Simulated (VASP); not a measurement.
# SnPt (P6_3/mmc) in VASP: a series of runs

The runs below take SnPt through single point, with PBEsol.

Everything below comes from runs of VASP 6.6.1. Logs are shortened: lines on timing, memory, paths and dates and some standing lists are left out, and cuts for length are marked.

### 1 The cell of the first run

It takes space group P6_3/mmc (No. 194, hexagonal). Conventional cell: a = 3.960 Å, b = 3.960 Å, c = 5.253 Å, α = 90.00°, β = 90.00°, γ = 120.00°. Within 3.5 Å of Sn (site symmetry -6m2) lie 6 Pt at 2.64 Å and 6 Sn at 3.48 Å. Pt (site symmetry -3m) has 2 Pt at 2.63 Å and 6 Sn at 2.64 Å within 3.5 Å.

### 2 Single point, PBEsol

The input, INCAR:

```
SYSTEM = SnPt
PREC = Accurate
ENCUT = 500
EDIFF = 1E-6
ISMEAR = -1
SIGMA = 0.05
LREAL = .FALSE.
LASPH = .TRUE.
NELM = 120
ALGO = Normal
ISIF = 2
LWAVE = .FALSE.
LCHARG = .FALSE.
GGA = PS
NBANDS = 32
GGA_COMPAT = .FALSE.
```

The input, KPOINTS:

```
regular mesh
0
G
  7 7 4
  0 0 0
```

The input, POSCAR:

```
SnPt
1.0
    3.9598581620      0.0000000000      0.0000000000
   -1.9799290810      3.4293381585      0.0000000000
    0.0000000000      0.0000000000      5.2527449969
Sn Pt
2 2
Direct
    0.3333333333      0.6666666667      0.2500000000
    0.6666666667      0.3333333333      0.7500000000
    0.0000000000      0.0000000000      0.0000000000
    0.0000000000      0.0000000000      0.5000000000
```

Potentials or basis: VASP PAW PBE potentials, release 64 (Sn_d, Pt).

Launch:

```sh
$ cat potpaw_PBE.64/Sn_d/POTCAR potpaw_PBE.64/Pt/POTCAR > POTCAR
$ mpirun -np 1 vasp_std > vasp.out
```

OUTCAR:

```text
SYSTEM = SnPt
   PREC = Accurate
   ENCUT = 500
   EDIFF = 1E-6
   ISMEAR = -1
   LREAL = .FALSE.
   LASPH = .TRUE.
   NELM = 120
   ISIF = 2
   GGA = PS

 ion  position               nearest neighbor table
   1  0.333  0.667  0.250-   3 2.64   4 2.64   3 2.64   4 2.64   3 2.64   4 2.64   2 3.48   2 3.48
                             2 3.48   2 3.48   2 3.48   2 3.48
   2  0.667  0.333  0.750-   3 2.64   4 2.64   3 2.64   4 2.64   3 2.64   4 2.64   1 3.48   1 3.48
                             1 3.48   1 3.48   1 3.48   1 3.48
   3  0.000  0.000  0.000-   4 2.63   4 2.63   1 2.64   2 2.64   2 2.64   1 2.64   2 2.64   1 2.64

   4  0.000  0.000  0.500-   3 2.63   3 2.63   1 2.64   2 2.64   2 2.64   1 2.64   2 2.64   1 2.64

  LATTYP: Found a hexagonal cell.
 ALAT       =     3.9598581620
 C/A-ratio  =     1.3264982689

  Lattice vectors:

 A1 = (   3.9598581620,   0.0000000000,   0.0000000000)
 A2 = (  -1.9799290810,   3.4293381585,   0.0000000000)
 A3 = (   0.0000000000,   0.0000000000,   5.2527449969)

Analysis of symmetry for initial positions (statically):
=====================================================================
 Subroutine PRICEL returns:
 Original cell was already a primitive cell.

 Routine SETGRP: Setting up the symmetry group for a
 hexagonal supercell.

 Subroutine GETGRP returns: Found 24 space group operations
 (whereof 12 operations were pure point group operations)
 out of a pool of 24 trial point group operations.

The static configuration has the point symmetry D_3d.
 The point group associated with its full space group is D_6h.

Analysis of symmetry for dynamics (positions and initial velocities):
=====================================================================
 Subroutine PRICEL returns:
 Original cell was already a primitive cell.

 Routine SETGRP: Setting up the symmetry group for a
 hexagonal supercell.

 Subroutine GETGRP returns: Found 24 space group operations
 (whereof 12 operations were pure point group operations)
 out of a pool of 24 trial point group operations.

The dynamic configuration has the point symmetry D_3d.
 The point group associated with its full space group is D_6h.

 Subroutine INISYM returns: Found 24 space group operations
 (whereof 12 operations are pure point group operations),
 and found     1 'primitive' translations

----------------------------------------------------------------------------------------

                                     Primitive cell

  volume of cell :      71.3307

  direct lattice vectors                    reciprocal lattice vectors
[... 92 lines left out ...]
   EDIFFG = 0.1E-04   stopping-criterion for IOM
   NSW    =      0    number of steps for IOM
   IBRION =     -1    ionic relax: 0-MD 1-quasi-New 2-CG
   NFREE  =      0    steps in history (QN), initial steepest desc. (CG)
   ISIF   =      2    stress and relaxation
   ISYM   =      2    0-nonsym 1-usesym 2-fastsym
   POTIM  = 0.5000    time-step for ionic-motion
   TEBEG  =    0.0;   TEEND  =   0.0 temperature during run
   PSTRESS=    0.0 pullay stress
   NELECT =      48.0000    total number of electrons
   NUPDOWN=      -1.0000    fix difference up-down
   EMIN   =  10.00;   EMAX   =-10.00  energy-range for DOS
   EFERMI =   0.00;   METHOD = LEGACY
   ISMEAR =    -1;   SIGMA  =   0.05  broadening in eV -4-tet -1-fermi 0-gaus
   EFERMI_NEDOS =   21; number of points for ismear=-14 and -15
   IALGO  =     38    algorithm
   IMIX   =      4    mixing-type and parameters
     AMIX     =   0.40;   BMIX     =  1.00
     AMIX_MAG =   1.60;   BMIX_MAG =  1.00
  volume/ion in A,a.u.               =      17.83       120.34
  Fermi-wavevector in a.u.,A,eV,Ry     =   1.434597  2.710995 28.001710  2.058068
  Thomas-Fermi vector in A             =   2.553988
   LORBIT       =      0    0 simple, 1 ext, 2 COOP (PROOUT), +10 PAW based schemes
   GGA     = PS    functional components
   LHFCALC =     F    Hartree Fock is set to
   AEXX    =    0.0000 exact exchange contribution
   IVDW    =     0    specifies the selected vdW correction
   LEPSILON=     F    determine dielectric tensor
   LRPA    =     F    only Hartree local field effects (RPA)
 non-spin polarized calculation
  energy-cutoff  :      500.00
  volume of cell :       71.33
 maximum number of plane-waves:      1826
 NGX is ok and might be reduce to    30
   NGX = 15   NGY = 15   NGZ = 19

 number of electron      48.0000012 magnetization

 Free energy of the ion-electron system (eV)
  ---------------------------------------------------
  ext. energy  EPLUGINS =         0.00000000
  ---------------------------------------------------
  free energy    TOTEN  =       -24.23972858 eV

  energy without entropy =      -24.22903555  energy(sigma->0) =      -24.23438207

 E-fermi :  11.4572     XC(G=0): -12.4634

 val. band max:       11.4371842958   @ k =   0.4286  -0.0000   0.2500
 cond. band min:      11.7081776237   @ k =   0.1429  -0.0000   0.0000
 fundamental gap:      0.2709933279
 Fermi energy:        11.4572431308

 k-point     1 :       0.0000    0.0000    0.0000
  band No.  band energies     occupation
      1     -10.1201      2.00000
      2     -10.1201      2.00000
      3     -10.0565      2.00000
      4     -10.0565      2.00000
      5     -10.0261      2.00000
      6     -10.0211      2.00000
[... 829 lines left out ...]
     31      20.3736      0.00000
     32      20.3736      0.00000

------------------------ aborting loop because EDIFF is reached ----------------------------------------

  FORCE on cell =-STRESS in cart. coord.  units (eV):
  Direction    XX          YY          ZZ          XY          YZ          ZX
  --------------------------------------------------------------------------------------
  -------------------------------------------------------------------------------------
  Total        9.8089916      9.8089939     11.3368316      0.0000000      0.0000000      0.0000000
  in kB      220.3224166    220.3224674    254.6396447      0.0000000      0.0000000      0.0000000
  external PRESSURE =     231.7615096 kB  Pullay stress =       0.0000000 kB

 VOLUME and BASIS-vectors are now :
 -----------------------------------------------------------------------------
  energy-cutoff  :      500.00
  volume of cell :       71.33
      direct lattice vectors                 reciprocal lattice vectors
     3.959858162  0.000000000  0.000000000     0.252534298  0.145800728  0.000000000
    -1.979929081  3.429338158  0.000000000     0.000000000  0.291601456  0.000000000
     0.000000000  0.000000000  5.252744997     0.000000000  0.000000000  0.190376651

 POSITION                                       TOTAL-FORCE (eV/Angst)
 -----------------------------------------------------------------------------------
     -0.00000      2.28623      1.31319        -0.000000      0.000000      0.000000
      1.97993      1.14311      3.93956         0.000000     -0.000000      0.000000
      0.00000      0.00000      0.00000         0.000000      0.000000      0.000000
      0.00000      0.00000      2.62637         0.000000      0.000000      0.000000
 -----------------------------------------------------------------------------------
    total drift:                               -0.000000      0.000000      0.000000

  FREE ENERGIE OF THE ION-ELECTRON SYSTEM (eV)
  ---------------------------------------------------
  free  energy   TOTEN  =       -24.2397285833 eV

  energy  without entropy=      -24.2290355481  energy(sigma->0) =      -24.23438207
```

OSZICAR:

```text
N       E                     dE             d eps       ncg     rms          rms(c)
DAV:   1     0.472527507876E+03    0.47253E+03   -0.22375E+04  1688   0.224E+03
DAV:   2     0.323278889668E+02   -0.44020E+03   -0.41338E+03  1568   0.585E+02
DAV:   3    -0.230932932698E+02   -0.55421E+02   -0.54040E+02  1752   0.165E+02
DAV:   4    -0.250643636047E+02   -0.19711E+01   -0.19679E+01  1792   0.331E+01
DAV:   5    -0.251268090012E+02   -0.62445E-01   -0.62441E-01  2000   0.606E+00    0.167E+01
DAV:   6    -0.244047611125E+02    0.72205E+00   -0.18882E+00  1712   0.928E+00    0.760E+00
DAV:   7    -0.242684694494E+02    0.13629E+00   -0.15103E-01  2032   0.505E+00    0.343E+00
DAV:   8    -0.242406049046E+02    0.27865E-01   -0.46137E-02  2064   0.161E+00    0.276E-01
DAV:   9    -0.242397458778E+02    0.85903E-03   -0.42187E-03  2072   0.822E-01    0.117E-01
DAV:  10    -0.242397333257E+02    0.12552E-04   -0.41090E-04  1912   0.196E-01    0.455E-02
DAV:  11    -0.242397272501E+02    0.60755E-05   -0.38467E-05  1968   0.762E-02    0.166E-02
DAV:  12    -0.242397287902E+02   -0.15401E-05   -0.23081E-06  1448   0.124E-02    0.268E-03
DAV:  13    -0.242397285833E+02    0.20693E-06   -0.41199E-07   960   0.572E-03
   1 F= -.24239729E+02 E0= -.24234382E+02  d E =-.106930E-01
```

stdout:

```text
POSCAR found type information on POSCAR SnPt
 POSCAR found :  2 types and       4 ions
 scaLAPACK will be used
 -----------------------------------------------------------------------------
|                                                                             |
|                                                                             |
|     You enforced a specific xc type in the INCAR file but a different       |
|     I HOPE YOU KNOW WHAT YOU ARE DOING!                                     |
|                                                                             |
 -----------------------------------------------------------------------------

 LDA part: xc-table for (Slater+PW92), standard interpolation
 POSCAR, INCAR and KPOINTS ok, starting setup
 FFT: planning ... GRIDC
 FFT: planning ... GRID_SOFT
 FFT: planning ... GRID
 WAVECAR not read
 entering main loop
```

Wall time 1.8 min (1 thread of Intel Xeon (Emerald Rapids), shared host); peak memory 0.2 GiB.

What came out:

* Free energy: -24.2397 eV
* Pressure: 23.2 GPa
* Band gap on the k mesh: zero (bands 24 and 25 overlap by 4.26 eV)

Stress tensor (GPa, compression positive):
```
22.03  0.00  0.00
 0.00 22.03  0.00
 0.00  0.00 25.46
```

Caveat: the cell stands under pressure; the PAW data sets were made with another functional, which shifts forces and pressure a little; spin-orbit coupling is left out, which moves the levels of the heavy elements.

### 3 Single point, PBEsol

This run uses another cell than the first one, of 20.80 Å³/atom.

The input, INCAR:

```
SYSTEM = SnPt
PREC = Accurate ; ENCUT = 500
EDIFF = 1E-6 ; ISMEAR = -1
SIGMA = 0.05 ; LREAL = .False.
LASPH = .True. ; NELM = 120
ALGO = Normal ; ISIF = 2
LWAVE = .False. ; LCHARG = .False.
GGA = PS ; NBANDS = 32
GGA_COMPAT = .False.
```

The input, KPOINTS:

```
Automatic mesh
0
Gamma
  7 7 4
  0 0 0
```

The input, POSCAR:

```
SnPt
1.0
    4.1686480178      0.0000000000      0.0000000000
   -2.0843240089      3.6101554985      0.0000000000
    0.0000000000      0.0000000000      5.5297043793
Sn Pt
2 2
Direct
    0.3333333333      0.6666666667      0.2500000000
    0.6666666667      0.3333333333      0.7500000000
    0.0000000000      0.0000000000      0.0000000000
    0.0000000000      0.0000000000      0.5000000000
```

Potentials or basis: VASP PAW PBE potentials, release 64 (Sn_d, Pt).

Launch:

```sh
$ cat potpaw_PBE.64/Sn_d/POTCAR potpaw_PBE.64/Pt/POTCAR > POTCAR
$ mpirun -np 1 vasp_std > vasp.out
```

It took 58 s on 1 thread of Intel Xeon 8481C, shared host; peak memory 0.21 GiB.

Results (log left out):

- Free energy: -24.7427 eV
- Pressure: -5.5 GPa
- Band gap on the k mesh: zero (bands 24 and 25 overlap by 3.57 eV)

Stress tensor (GPa, compression positive):
```
-4.98  0.00  0.00
 0.00 -4.98  0.00
 0.00  0.00 -6.41
```

Levels at points of the mesh, in eV from the Fermi level:
| k point | band 21 | band 22 | band 23 | band 24 | band 25 | band 26 | band 27 | band 28 |
| --- | --- | --- | --- | --- | --- | --- | --- | --- |
| (0.00, 0.00, 0.00) | -1.86 | -1.86 | 1.10 | 1.73 | 1.73 | 3.73 | 4.64 | 5.07 |
| (0.00, 0.00, 0.50) | -3.20 | -3.20 | 0.85 | 0.85 | 3.92 | 3.92 | 3.92 | 3.92 |

Caveat: the cell stands under tension; the PAW data sets were made with another functional, which shifts forces and pressure a little; spin-orbit coupling is left out, which moves the levels of the heavy elements.

The gap in the log of VASP goes by the Fermi energy; the results here count the filled bands.